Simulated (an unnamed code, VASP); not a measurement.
# Cross-check of NiHO2 (NiHO2 monolayer) between VASP and the unnamed code, part 3 of 3

One calculation is typed for both programs; each brings its own data sets. How far apart do they land? The cell is taken from a series of runs on this material, whose earlier steps may have relaxed, scaled, displaced or heated it; both programs get it as it stands.

VASP 6.6.1 and the unnamed code.

So far: The starting structure; the unnamed code: single point, PBEsol, DFT+U, pair 1; VASP: single point, PBEsol, DFT+U, pair 1; Differences.

**5. The unnamed code: single point, PBEsol, DFT+U, pair 2**

Level of this step: the unnamed code beside VASP: Kohn-Sham DFT, plane waves, PBEsol, DFT+U (unnamed code).

A single point takes one fixed geometry, so differences don't come from the geometry; what else differs is listed under the comparison.

The cell is taken from a series of runs on this material, whose earlier steps may have relaxed, scaled, displaced or heated it; both programs get it as it stands.

input.yaml

```yaml
crystal:
  lattice:
    - [-5.0e-07, 5.159015761, 0.0]
    - [-4.467839457, 7.738523208, 0.0]
    - [0.0, 0.0, 17.990392]
  atoms:
    - { symbol: Ni, position: [0.666667, 0.666666333, 0.472014], spin: 2.0 }
    - { symbol: Ni, position: [0.666667, 0.999999667, 0.472014], spin: 2.0 }
    - { symbol: Ni, position: [0.666667, 0.333333, 0.472014], spin: 2.0 }
    - { symbol: O, position: [3.33e-07, 0.333333, 0.416889] }
    - { symbol: O, position: [3.33e-07, 0.666666334, 0.416889] }
    - { symbol: O, position: [3.33e-07, 0.999999667, 0.416889] }
    - { symbol: O, position: [0.333333667, 0.999999666, 0.528454] }
    - { symbol: O, position: [0.333333667, 0.333333, 0.528454] }
    - { symbol: O, position: [0.333333667, 0.666666333, 0.528454] }
    - { symbol: H, position: [0.333333667, 0.999999666, 0.583111] }
    - { symbol: H, position: [0.333333667, 0.333333, 0.583111] }
    - { symbol: H, position: [0.333333667, 0.666666333, 0.583111] }
magnetization:
  spin_polarized: true
kpoints:
  mp_grid: { grid: [15, 15, 1] }
hamiltonian:
  xc: pbesol
  hubbard:
    sites:
      - { species: Ni, l: d, u_eff: 7.2 }
      - { site: 0, l: d, u_eff: 7.2, starting_ns: [{ spin: up, occupation_matrix: ni1_major }, { spin: down, occupation_matrix: ni1_minor }] }
      - { site: 1, l: d, u_eff: 7.2, starting_ns: [{ spin: up, occupation_matrix: ni1_major }, { spin: down, occupation_matrix: ni1_minor }] }
      - { site: 2, l: d, u_eff: 7.2, starting_ns: [{ spin: up, occupation_matrix: ni1_major }, { spin: down, occupation_matrix: ni1_minor }] }
    projectors: ortho-atomic
    occupation_matrices:
      ni1_major:
        matrix:
          - [0.996, 0.0, 0.0, 0.0, 0.0]
          - [0.0, 0.963, 0.0, 0.0, 0.026]
          - [0.0, 0.0, 0.963, 0.026, 0.0]
          - [0.0, 0.0, 0.026, 0.972, 0.0]
          - [0.0, 0.026, 0.0, 0.0, 0.972]
      ni1_minor:
        matrix:
          - [0.997, 0.0, 0.0, 0.0, 0.0]
          - [0.0, 0.49, 0.0, 0.0, 0.383]
          - [0.0, 0.0, 0.49, 0.383, 0.0]
          - [0.0, 0.0, 0.383, 0.708, 0.0]
          - [0.0, 0.383, 0.0, 0.0, 0.708]
scf:
  occupations: { method: fermi_dirac, width: 0.05 }
output:
  eigenvalues: true
```

Started as:

```sh
$ dft run input.yaml --threads 4 --pin off --max-ram 8192MiB --backend cpu --events-out ev --progress --plain --runs-dir out
```

Numbers of over 12 decimals in the logs are rounded to 6 here.

The program printed:

```text
[...]
Crystal: 12 atoms, lattice volume = 414.672 Å³
Basis set: ecut = 420 eV, 8143 PW (Γ)
Bands: 62, of which v1, the nominal top of the filled ones, is band 47 counted from 1 (46 counted from 0)
Symmetry: 18 space group operations
[...]
k-points: 27 of 225 (time reversal used)
[...]
Starting moments: Σ|m| = 6 μB on 3 of 12 sites
[...]
k-point 1 ↑: bands = [... 43 lower, -3.9236, -3.1824, -2.7244, -2.7199, -2.1103, -2.1094, -1.4706, -1.4247, ... 11 higher]
  k-point 2 ↑: bands = [... 43 lower, -3.9419, -3.1123, -2.6665, -2.6350, -2.1170, -2.1084, -1.6280, -1.4570, ... 11 higher]
  k-point 26 ↓: bands = [... 43 lower, -3.3897, -3.3897, 0.9283, 0.9283, 0.9283, 1.5425, 1.5425, 1.5425, ... 11 higher]
Occupation matrices written to <dir>
[key lines of the parts left out:]
SCF converged after 17 iterations
Magnetization: 3.0000 μB (48.0000 up, 45.0000 down)
Free energy (F): -20811.961918 eV
Fermi energy:    -2.151739 eV
```

Run time: 54 s. Hardware: 4 threads of Arm Neoverse V1, shared host; peak memory 1.6 GiB.

**6. VASP: single point, PBEsol, DFT+U, pair 2**

The same cell, functional, mesh and smearing now go to VASP, with its own data sets.

INCAR

```
SYSTEM = NiHO2
PREC = Accurate
ENCUT = 520
EDIFF = 1E-06
NELM = 200
ISMEAR = -1
SIGMA = 0.05
LREAL = .FALSE.
ALGO = Normal
GGA = PS
NBANDS = 54
ISPIN = 2
MAGMOM = 1.46 1.46 1.46 -0.49 -0.49 -0.49 0.01 0.01 0.01 0 0 0
LDAU = .TRUE.
LDAUTYPE = 2
LDAUL = 2 -1 -1
LDAUU = 7.2 0 0
LDAUJ = 0 0 0
LDAUPRINT = 1
LASPH = .TRUE.
LMAXMIX = 4
LORBIT = 11
LWAVE = .FALSE.
LCHARG = .FALSE.
ISIF = 2
GGA_COMPAT = .FALSE.
KPAR = 2
```

POSCAR

```
NiHO2
1.0
   -0.0000005000      5.1590157610      0.0000000000
   -4.4678394570      7.7385232080      0.0000000000
    0.0000000000      0.0000000000     17.9903920000
Ni O H
3 6 3
Direct
    0.6666670000      0.6666663333      0.4720140000
    0.6666670000      0.9999996667      0.4720140000
    0.6666670000      0.3333330000      0.4720140000
    0.0000003333      0.3333330000      0.4168890000
    0.0000003333      0.6666663333      0.4168890000
    0.0000003333      0.9999996667      0.4168890000
    0.3333336667      0.9999996667      0.5284540000
    0.3333336667      0.3333330000      0.5284540000
    0.3333336667      0.6666663333      0.5284540000
    0.3333336667      0.9999996667      0.5831110000
    0.3333336667      0.3333330000      0.5831110000
    0.3333336667      0.6666663333      0.5831110000
```

KPOINTS

```
Automatic mesh
0
Gamma
15 15 1
0 0 0
```

Potentials, in the order of the species: Ni, O and H (PBE family, release 64).

Started as:

```sh
$ mpirun -np 2 vasp_std
```

The program printed:

```text
[banner, memory and clock lines left out]
running    2 mpi-ranks, on    1 nodes
[...]
[... a notice as in an earlier step ...]

 LDA part: xc-table for (Slater+PW92), standard interpolation
 POSCAR, INCAR and KPOINTS ok, starting setup
[...]
entering main loop
       N       E                     dE             d eps       ncg     rms          rms(c)
DAV:   1     0.626622164337E+03    0.62662E+03   -0.28400E+04  5840   0.108E+03
DAV:   2     0.521230196125E+02   -0.57450E+03   -0.52840E+03  7096   0.280E+02
DAV:   3    -0.635128449942E+02   -0.11564E+03   -0.11174E+03  6930   0.140E+02
DAV:   4    -0.671174884118E+02   -0.36046E+01   -0.35877E+01  6752   0.295E+01
[...]
DAV:  31    -0.589917935749E+02   -0.36511E-05   -0.73413E-08  4586   0.108E-03    0.295E-04
DAV:  32    -0.589917950544E+02   -0.14795E-05   -0.20167E-08  4610   0.900E-04    0.266E-04
DAV:  33    -0.589917959944E+02   -0.93999E-06   -0.91291E-09  4588   0.407E-04
   1 F= -.58991796E+02 E0= -.58965866E+02  d E =-.518607E-01  mag=     3.0000
```

OUTCAR, selected parts (step 6):

```text
  Total       -3.7189937     -3.7189937     -3.6892271     -0.0000000     -0.0000000      0.0000000
  in kB      -14.3691495    -14.3691495    -14.2541393     -0.0000000     -0.0000000      0.0000000
  external PRESSURE =     -14.3308128 kB  Pullay stress =       0.0000000 kB

 POSITION                                       TOTAL-FORCE (eV/Angst)
 -----------------------------------------------------------------------------------
     -2.97856      8.59836      8.49172         0.000000      0.000000     -0.961822
     -4.46784     11.17787      8.49172        -0.000000      0.000000     -0.961822
     -1.48928      6.01885      8.49172        -0.000000      0.000000     -0.961822
     -1.48928      2.57951      7.50000         0.000000      0.000000      0.822056
     -2.97856      5.15901      7.50000        -0.000000      0.000000      0.822056
     -4.46784      7.73852      7.50000         0.000000      0.000000      0.822056
     -4.46784      9.45819      9.50709         0.000000     -0.000000      0.562979
     -1.48928      4.29918      9.50709         0.000000     -0.000000      0.562979
     -2.97856      6.87869      9.50709         0.000000     -0.000000      0.562979
     -4.46784      9.45819     10.49040        -0.000000      0.000000     -0.423213
     -1.48928      4.29918     10.49040        -0.000000      0.000000     -0.423213
     -2.97856      6.87869     10.49040        -0.000000      0.000000     -0.423213
 -----------------------------------------------------------------------------------
    total drift:                               -0.010547      0.006089     -0.001947

  FREE ENERGIE OF THE ION-ELECTRON SYSTEM (eV)
  ---------------------------------------------------
  free  energy   TOTEN  =       -58.9917959944 eV

  energy  without entropy=      -58.9399353004  energy(sigma->0) =      -58.96586565

 magnetization (x)
# of ion       s       p       d       tot
------------------------------------------
    1        0.015   0.005   1.557   1.578
    2        0.015   0.005   1.557   1.578
    3        0.015   0.005   1.557   1.578
    4       -0.001  -0.496   0.000  -0.497
    5       -0.001  -0.496   0.000  -0.497
    6       -0.001  -0.496   0.000  -0.497
    7        0.014  -0.003   0.000   0.011
    8        0.014  -0.003   0.000   0.011
    9        0.014  -0.003   0.000   0.011
   10        0.004   0.000   0.000   0.004
   11        0.004   0.000   0.000   0.004
   12        0.004   0.000   0.000   0.004
--------------------------------------------------
tot          0.096  -1.482   4.672   3.287

[... 1 part as in an earlier step ...]

[... 2 further parts left out ...]
[key lines of the parts left out:]
E-fermi :  -3.3575
```

**7. Comparison**

What differs besides the data sets and the points named for the pairs above, as far as they apply: the data sets hold 93 valence electrons in the unnamed code (on its default PAW (the set named soft_2) files) and 69 in VASP. Total energies have different zeros and are not compared.

Compared:

```csv
quantity,unnamed code,VASP,difference
total moment (μB),3.00,3.00,0.00
moment on Ni1 (μB),1.46,1.58,-0.12
moment on Ni2 (μB),1.46,1.58,-0.12
moment on Ni3 (μB),1.46,1.58,-0.12
moment on O4 (μB),-0.49,-0.50,0.00
moment on O5 (μB),-0.49,-0.50,0.00
moment on O6 (μB),-0.49,-0.50,0.00
```

Where the cell holds vacuum, a pressure given here is an average over it and none of the material.

**8. What came out**

```yaml
difference_in_total_moment_single_point_pbesol_dft_u_pair_1: 0.036 μB
difference_in_total_moment_single_point_pbesol_dft_u_pair_2: 0 μB
```

**Reading.** The difference in total moment is 0.036 μB (single point, PBEsol, DFT+U, pair 1). The data sets hold unlike numbers of valence electrons (93 in the unnamed code and 69 in VASP), so part of the differences may come from the potentials. Pairs 1 and 2 hold one cell, so they aren't independent. How closely two codes agree says nothing of how well the functional describes the real material.

[Lines on the potential files, build, host, timing and source positions are cut from VASP's logs without a mark.]

[Logs are printed without paths, hosts, clocks, repeated set-up lines and the standing remarks that a program may print on its own settings, such as how far it seeks lower states.]

[Hosts, paths, dates, database ids (printed as entryN), source tags and the programs' standing remarks are cut or masked in the printed files.]

[VASP runs that did not converge can be left out without a line of their own.]
